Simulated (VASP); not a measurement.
A run of VASP 6.6.1 is set up as follows.

INCAR

```
SYSTEM = KMgH3
PREC     = Accurate       ! precision mode
ENCUT    = 520            ! plane-wave cutoff, eV
EDIFF    = 1E-8           ! SCF threshold, eV
ISMEAR   = 0              ! smearing method
SIGMA    = 0.01           ! smearing width, eV
LREAL    = Auto         
LASPH    = .TRUE.         ! aspherical terms in the spheres
NELM     = 60             ! most SCF steps
ALGO     = Normal         ! electronic algorithm
ISIF     = 2              ! what is computed and relaxed
LWAVE    = .FALSE.        ! write WAVECAR
LCHARG   = .FALSE.        ! write CHGCAR
GGA      = PE             ! functional
LEFG     = .TRUE.       
NBANDS   = 44             ! bands
```

KPOINTS

```
regular mesh
0
G
  4 4 4
  0 0 0
```

File POSCAR:

```
KMgH3
1.0
   -4.0250000000      4.0250000000      4.0250000000
    4.0250000000     -4.0250000000      4.0250000000
    4.0250000000      4.0250000000     -4.0250000000
K Mg H
4 4 12
Direct
    0.0000000000      0.0000000000      0.0000000000
    0.5000000000      0.5000000000      0.0000000000
    0.5000000000      0.0000000000      0.5000000000
    0.0000000000      0.5000000000      0.5000000000
    0.5000000000      0.5000000000      0.5000000000
    0.0000000000      0.0000000000      0.5000000000
    0.0000000000      0.5000000000      0.0000000000
    0.5000000000      0.0000000000      0.0000000000
    0.5000000000      0.2500000000      0.2500000000
    0.0000000000      0.7500000000      0.2500000000
    0.0000000000      0.2500000000      0.7500000000
    0.5000000000      0.7500000000      0.7500000000
    0.2500000000      0.5000000000      0.2500000000
    0.7500000000      0.0000000000      0.2500000000
    0.7500000000      0.5000000000      0.7500000000
    0.2500000000      0.0000000000      0.7500000000
    0.2500000000      0.2500000000      0.5000000000
    0.7500000000      0.7500000000      0.5000000000
    0.7500000000      0.2500000000      0.0000000000
    0.2500000000      0.7500000000      0.0000000000
```

Potentials or basis: VASP PAW PBE potentials, release 64 (K_sv, Mg, H).

The run is started by

```bash
$ cat potpaw_PBE.64/K_sv/POTCAR potpaw_PBE.64/Mg/POTCAR potpaw_PBE.64/H/POTCAR > POTCAR
$ mpirun -np 1 vasp_std > vasp.out
```

Q: What does it give for the pressure?

A: -0.1 GPa.

Q: Estimate the band gap on the k mesh.

A: 2.44 eV.

Electric field gradients, principal values (V/Å²):
| atom | Vxx | Vyy | Vzz |
| --- | --- | --- | --- |
| 1 K | 0.000 | 0.000 | 0.000 |
| 2 K | 0.000 | 0.000 | 0.000 |
| 3 K | 0.000 | 0.000 | 0.000 |
| 4 K | 0.000 | 0.000 | 0.000 |
| 5 Mg | 0.000 | 0.000 | 0.000 |
| 6 Mg | 0.000 | 0.000 | 0.000 |
| 7 Mg | 0.000 | 0.000 | 0.000 |
| 8 Mg | 0.000 | 0.000 | 0.000 |
| 9 H | -2.458 | -2.458 | 4.916 |
| 10 H | -2.458 | -2.458 | 4.916 |
| 11 H | -2.458 | -2.458 | 4.916 |
| 12 H | -2.458 | -2.458 | 4.916 |
| 13 H | -2.458 | -2.458 | 4.916 |
| 14 H | -2.458 | -2.458 | 4.916 |
| 15 H | -2.458 | -2.458 | 4.916 |
| 16 H | -2.458 | -2.458 | 4.916 |
| 17 H | -2.458 | -2.458 | 4.916 |
| 18 H | -2.458 | -2.458 | 4.916 |
| 19 H | -2.458 | -2.458 | 4.916 |
| 20 H | -2.458 | -2.458 | 4.916 |

A k mesh can miss the band edges. As with any semilocal functional, this PBE gap is likely too small.

Run time: the VASP run behind this (20 atoms in its input) needed 3.1 min on one MPI rank of AMD EPYC 7R13 (Zen 3). The host was shared with other jobs, which can slow a run.
